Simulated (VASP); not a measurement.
# BiSbMo2 (P-6m2) in VASP: single point with PBE

Aim: the single point of BiSbMo2 with PBE.

Program: VASP 6.6.1. These are calculated values, not measurements. Logs are shortened: lines on timing, memory, paths and dates and some standing lists are left out, and cuts for length are marked.

## (1) The cell of the first run

It takes space group P-6m2 (No. 187, hexagonal). Conventional cell: a = 4.406 Å, b = 4.406 Å, c = 6.338 Å, α = 90.00°, β = 90.00°, γ = 120.00°. Sb (site symmetry -6m2) is surrounded by 6 Mo at 2.90 Å. Bi (site symmetry -6m2) has 6 Mo at 3.11 Å as nearest neighbours. Mo (site symmetry 3m) is surrounded by 1 Mo at 2.77 Å and 3 Sb at 2.90 Å and 3 Bi at 3.11 Å.

The cell comes from a database or a generator and needn't be the stable form of this composition.

## (2) Single point, PBE (Pd replaced by Mo, lengths x 1.032, strained and moved within the space group)

The input, INCAR:

```
ALGO = Normal
EDIFF = 1E-6
ENCUT = 520
GGA = PE
ISIF = 2
ISMEAR = 0
LASPH = True
LCHARG = False
LREAL = False
LWAVE = False
NBANDS = 32
NELM = 100
PREC = Accurate
SIGMA = 0.1
```

The input, KPOINTS:

```
k-points
0
Gamma
  12 12 8
```

The input, POSCAR:

```
BiSbMo2
1.0
    4.4056371525      0.0000000000      0.0000000000
   -2.2028185762      3.8153936939      0.0000000000
    0.0000000000      0.0000000000      6.3377739202
Sb Bi Mo
1 1 2
Direct
    0.6666666700      0.3333333300      0.0000000000
    0.0000000000      0.0000000000      0.5000000000
    0.3333333300      0.6666666700      0.7813556314
    0.3333333300      0.6666666700      0.2186443686
```

Potentials or basis: VASP PAW PBE potentials, release 64 (Sb, Bi_d, Mo_sv).

On the command line:

```bash
cat potpaw_PBE.64/Sb/POTCAR potpaw_PBE.64/Bi_d/POTCAR potpaw_PBE.64/Mo_sv/POTCAR > POTCAR
mpirun -np 1 vasp_std > vasp.out
```

OUTCAR:

```text
EDIFF = 1E-6
   ENCUT = 520
   GGA = PE
   ISIF = 2
   ISMEAR = 0
   LASPH = True
   LREAL = False
   NELM = 100
   PREC = Accurate

 ion  position               nearest neighbor table
   1  0.667  0.333  0.000-   3 2.90   4 2.90   3 2.90   4 2.90   3 2.90   4 2.90
   2  0.000  0.000  0.500-   3 3.11   4 3.11   3 3.11   4 3.11   3 3.11   4 3.11
   3  0.333  0.667  0.781-   4 2.77   1 2.90   1 2.90   1 2.90   2 3.11   2 3.11   2 3.11
   4  0.333  0.667  0.219-   3 2.77   1 2.90   1 2.90   1 2.90   2 3.11   2 3.11   2 3.11

  LATTYP: Found a hexagonal cell.
 ALAT       =     4.4056371525
 C/A-ratio  =     1.4385601221

  Lattice vectors:

 A1 = (   4.4056371525,   0.0000000000,   0.0000000000)
 A2 = (  -2.2028185762,   3.8153936939,   0.0000000000)
 A3 = (   0.0000000000,   0.0000000000,   6.3377739202)

Analysis of symmetry for initial positions (statically):
=====================================================================
 Subroutine PRICEL returns:
 Original cell was already a primitive cell.

 Routine SETGRP: Setting up the symmetry group for a
 hexagonal supercell.

 Subroutine GETGRP returns: Found 12 space group operations
 (whereof 12 operations were pure point group operations)
 out of a pool of 24 trial point group operations.

The static configuration has the point symmetry D_3h.

Analysis of symmetry for dynamics (positions and initial velocities):
=====================================================================
 Subroutine PRICEL returns:
 Original cell was already a primitive cell.

 Routine SETGRP: Setting up the symmetry group for a
 hexagonal supercell.

 Subroutine GETGRP returns: Found 12 space group operations
 (whereof 12 operations were pure point group operations)
 out of a pool of 24 trial point group operations.

The dynamic configuration has the point symmetry D_3h.

 Subroutine INISYM returns: Found 12 space group operations
 (whereof 12 operations are pure point group operations),
 and found     1 'primitive' translations

----------------------------------------------------------------------------------------

                                     Primitive cell

  volume of cell :     106.5332

  direct lattice vectors                    reciprocal lattice vectors
     4.405637152  0.000000000  0.000000000     0.226981925  0.131048075  0.000000000
    -2.202818576  3.815393694  0.000000000     0.000000000  0.262096151  0.000000000
     0.000000000  0.000000000  6.337773920     0.000000000  0.000000000  0.157784107

  length of vectors
     4.405637152  4.405637152  6.337773920     0.262096151  0.262096151  0.157784107

  position of ions in fractional coordinates (direct lattice)
     0.666666670  0.333333330  0.000000000
     0.000000000  0.000000000  0.500000000
     0.333333330  0.666666670  0.781355631
     0.333333330  0.666666670  0.218644369

  ion indices of the primitive-cell ions
   primitive index   ion index
                 1           1
                 2           2
                 3           3
                 4           4

----------------------------------------------------------------------------------------

 KPOINTS: k-points

Automatic generation of k-mesh.
 Grid dimensions read from file:
 generate k-points for:   12   12    8

 Generating k-lattice:

  Cartesian coordinates                     Fractional coordinates (reciprocal lattice)
     0.018915160  0.010920673  0.000000000     0.083333333  0.000000000  0.000000000
     0.000000000  0.021841346  0.000000000     0.000000000  0.083333333  0.000000000
     0.000000000  0.000000000  0.019723013     0.000000000  0.000000000  0.125000000

  Length of vectors
     0.021841346  0.021841346  0.019723013

  Shift w.r.t. Gamma in fractional coordinates (k-lattice)
     0.000000000  0.000000000  0.000000000

 Subroutine IBZKPT returns following result:
 ===========================================

 Found     95 irreducible k-points:

 Following reciprocal coordinates:
            Coordinates               Weight
  0.000000  0.000000  0.000000      1.000000
  0.083333  0.000000  0.000000      6.000000
  0.166667  0.000000  0.000000      6.000000
  0.250000  0.000000  0.000000      6.000000
  0.333333  0.000000  0.000000      6.000000
  0.416667  0.000000  0.000000      6.000000
[... 16 lines left out ...]
  0.250000  0.000000  0.125000     12.000000
  0.333333  0.000000  0.125000     12.000000
 [... further k-points ...]
   k-points           NKPTS =     95   k-points in BZ     NKDIM =     95   number of bands    NBANDS=     32
   number of dos      NEDOS =    301   number of ions     NIONS =      4
   total plane-waves  NPLWV =  62208
   dimension x,y,z NGX =    36 NGY =   36 NGZ =   48
   dimension x,y,z NGXF=    72 NGYF=   72 NGZF=   96
   ions per type =               1   1   2
   NGX,Y,Z   is equivalent  to a cutoff of  13.58, 13.58, 12.59 a.u.
   NGXF,Y,Z  is equivalent  to a cutoff of  27.17, 27.17, 25.18 a.u.
 SYSTEM =  unknown system
   PREC   = accura    normal or accurate (medium, high low for compatibility)
   ISTART =      0    job   : 0-new  1-cont  2-samecut
   ICHARG =      2    charge: 1-file 2-atom 10-const
   ISPIN  =      1    spin polarized calculation?
   LNONCOLLINEAR =      F non collinear calculations
   LSORBIT =      F    spin-orbit coupling
   LASPH  =      T    aspherical Exc in radial PAW
   ENCUT  =  520.0 eV  38.22 Ry    6.18 a.u.   8.19  8.19 11.78*2*pi/ulx,y,z
   NELM   =    100;   NELMIN=  2; NELMDL= -5     # of ELM steps
   EDIFF  = 0.1E-05   stopping-criterion for ELM
   LREAL  =      F    real-space projection
   EDIFFG = 0.1E-04   stopping-criterion for IOM
   NSW    =      0    number of steps for IOM
   IBRION =     -1    ionic relax: 0-MD 1-quasi-New 2-CG
   NFREE  =      0    steps in history (QN), initial steepest desc. (CG)
   ISIF   =      2    stress and relaxation
   ISYM   =      2    0-nonsym 1-usesym 2-fastsym
   POTIM  = 0.5000    time-step for ionic-motion
   TEBEG  =    0.0;   TEEND  =   0.0 temperature during run
   PSTRESS=    0.0 pullay stress
   NELECT =      48.0000    total number of electrons
   NUPDOWN=      -1.0000    fix difference up-down
   EMIN   =  10.00;   EMAX   =-10.00  energy-range for DOS
   EFERMI =   0.00;   METHOD = LEGACY
   ISMEAR =     0;   SIGMA  =   0.10  broadening in eV -4-tet -1-fermi 0-gaus
   EFERMI_NEDOS =   21; number of points for ismear=-14 and -15
   IALGO  =     38    algorithm
   IMIX   =      4    mixing-type and parameters
     AMIX     =   0.40;   BMIX     =  1.00
     AMIX_MAG =   1.60;   BMIX_MAG =  1.00
  volume/ion in A,a.u.               =      26.63       179.73
  Fermi-wavevector in a.u.,A,eV,Ry     =   1.255048  2.371697 21.431152  1.575145
  Thomas-Fermi vector in A             =   2.388823
   LORBIT       =      0    0 simple, 1 ext, 2 COOP (PROOUT), +10 PAW based schemes
   GGA     = PE    functional components
   LHFCALC =     F    Hartree Fock is set to
   AEXX    =    0.0000 exact exchange contribution
   IVDW    =     0    specifies the selected vdW correction
   LEPSILON=     F    determine dielectric tensor
   LRPA    =     F    only Hartree local field effects (RPA)
 non-spin polarized calculation
 Gauss-broadening in eV      SIGMA  =   0.10
  energy-cutoff  :      520.00
  volume of cell :      106.53
 maximum number of plane-waves:      2892
 NGX is ok and might be reduce to    36
   NGX = 17   NGY = 17   NGZ = 23

 number of electron      48.0000010 magnetization

 Free energy of the ion-electron system (eV)
  ---------------------------------------------------
  ext. energy  EPLUGINS =         0.00000000
  ---------------------------------------------------
  free energy    TOTEN  =       -26.79684966 eV

  energy without entropy =      -26.77201705  energy(sigma->0) =      -26.78443336

 E-fermi :   7.2751     XC(G=0): -10.4273

 val. band max:        7.2642237759   @ k =   0.3333   0.3333   0.5000
 cond. band min:       7.2801449495   @ k =   0.1667   0.1667   0.5000
 fundamental gap:      0.0159211736
 Fermi energy:         7.2751364649

 k-point     1 :       0.0000    0.0000    0.0000
  band No.  band energies     occupation
      1     -53.7113      2.00000
      2     -53.6634      2.00000
      3     -28.0250      2.00000
      4     -27.7678      2.00000
      5     -27.7678      2.00000
      6     -27.7178      2.00000
[... 24 lines left out ...]
     31      10.9759      0.00000
     32      11.9263      0.00000

 k-point     2 :       0.0833    0.0000    0.0000
  band No.  band energies     occupation
      1     -53.7113      2.00000
      2     -53.6633      2.00000
      3     -28.0248      2.00000
      4     -27.7686      2.00000
      5     -27.7680      2.00000
      6     -27.7183      2.00000
[... 24 lines left out ...]
     31      11.3227      0.00000
     32      11.6729      0.00000

 k-point     3 :       0.1667    0.0000    0.0000
  band No.  band energies     occupation
      1     -53.7113      2.00000
      2     -53.6633      2.00000
      3     -28.0244      2.00000
      4     -27.7706      2.00000
      5     -27.7685      2.00000
      6     -27.7197      2.00000
[... 24 lines left out ...]
     31      11.3864      0.00000
     32      11.6227      0.00000

 k-point     4 :       0.2500    0.0000    0.0000
  band No.  band energies     occupation
      1     -53.7112      2.00000
      2     -53.6632      2.00000
      3     -28.0238      2.00000
      4     -27.7733      2.00000
      5     -27.7692      2.00000
      6     -27.7216      2.00000
[... 24 lines left out ...]
     31      11.3504      0.00000
     32      11.8117      0.00000

 k-point     5 :       0.3333    0.0000    0.0000
  band No.  band energies     occupation
      1     -53.7111      2.00000
      2     -53.6632      2.00000
      3     -28.0232      2.00000
      4     -27.7761      2.00000
      5     -27.7698      2.00000
      6     -27.7235      2.00000
[... 584 lines left out ...]
     31      11.6109      0.00000
     32      11.7288      0.00000

 k-point    22 :       0.1667    0.0000    0.1250
  band No.  band energies     occupation
      1     -53.7110      2.00000
      2     -53.6635      2.00000
      3     -28.0200      2.00000
      4     -27.7701      2.00000
      5     -27.7681      2.00000
      6     -27.7202      2.00000
[... 24 lines left out ...]
     31      11.3207      0.00000
     32      11.8715      0.00000

 k-point    23 :       0.2500    0.0000    0.1250
  band No.  band energies     occupation
      1     -53.7109      2.00000
      2     -53.6635      2.00000
      3     -28.0194      2.00000
      4     -27.7729      2.00000
      5     -27.7688      2.00000
      6     -27.7221      2.00000
[... 24 lines left out ...]
     31      11.2331      0.00000
     32      11.8169      0.00000

 k-point    24 :       0.3333    0.0000    0.1250
  band No.  band energies     occupation
      1     -53.7108      2.00000
      2     -53.6634      2.00000
      3     -28.0189      2.00000
      4     -27.7756      2.00000
      5     -27.7694      2.00000
      6     -27.7240      2.00000
[... 24 lines left out ...]
     31      11.2792      0.00000
     32      11.6246      0.00000

 [... further k-points ...]
[... 5 lines left out ...]
  --------------------------------------------------------------------------------------
  -------------------------------------------------------------------------------------
  Total       -6.3181633     -6.3181633    -13.5138630     -0.0000000     -0.0000000      0.0000000
  in kB      -95.0203444    -95.0203444   -203.2381662     -0.0000000     -0.0000000      0.0000000
  external PRESSURE =    -131.0929517 kB  Pullay stress =       0.0000000 kB

 VOLUME and BASIS-vectors are now :
 -----------------------------------------------------------------------------
  energy-cutoff  :      520.00
  volume of cell :      106.53
      direct lattice vectors                 reciprocal lattice vectors
     4.405637152  0.000000000  0.000000000     0.226981925  0.131048075  0.000000000
    -2.202818576  3.815393694  0.000000000     0.000000000  0.262096151  0.000000000
     0.000000000  0.000000000  6.337773920     0.000000000  0.000000000  0.157784107

 POSITION                                       TOTAL-FORCE (eV/Angst)
 -----------------------------------------------------------------------------------
      2.20282      1.27180      0.00000        -0.000000     -0.000000     -0.000000
      0.00000      0.00000      3.16889        -0.000000     -0.000000     -0.000000
     -0.00000      2.54360      4.95206         0.000000      0.000000      1.461302
     -0.00000      2.54360      1.38572        -0.000000      0.000000     -1.461302
 -----------------------------------------------------------------------------------
    total drift:                                0.000092     -0.000053     -0.000000

  FREE ENERGIE OF THE ION-ELECTRON SYSTEM (eV)
  ---------------------------------------------------
  free  energy   TOTEN  =       -26.7968496644 eV

  energy  without entropy=      -26.7720170501  energy(sigma->0) =      -26.78443336
```

It took 10 min on 1 thread of AMD EPYC, shared host; peak memory 0.44 GiB.

Results:

```
Free energy            : -26.7968 eV
Pressure               : -13.1 GPa
Largest force          : 1.461 eV/Å
Band gap on the k mesh : none (metal or under the smearing width)
```

Forces on the atoms (eV/Å):
```
Sb   0.000  0.000  0.000
Bi   0.000  0.000  0.000
Mo   0.000  0.000  1.461
Mo   0.000  0.000 -1.461
```

Caveat: spin-orbit coupling is left out, which moves the levels of the heavy elements; forces of over 1 eV/Å show positions far from the minimum, so gaps and moduli don't describe the material at rest.
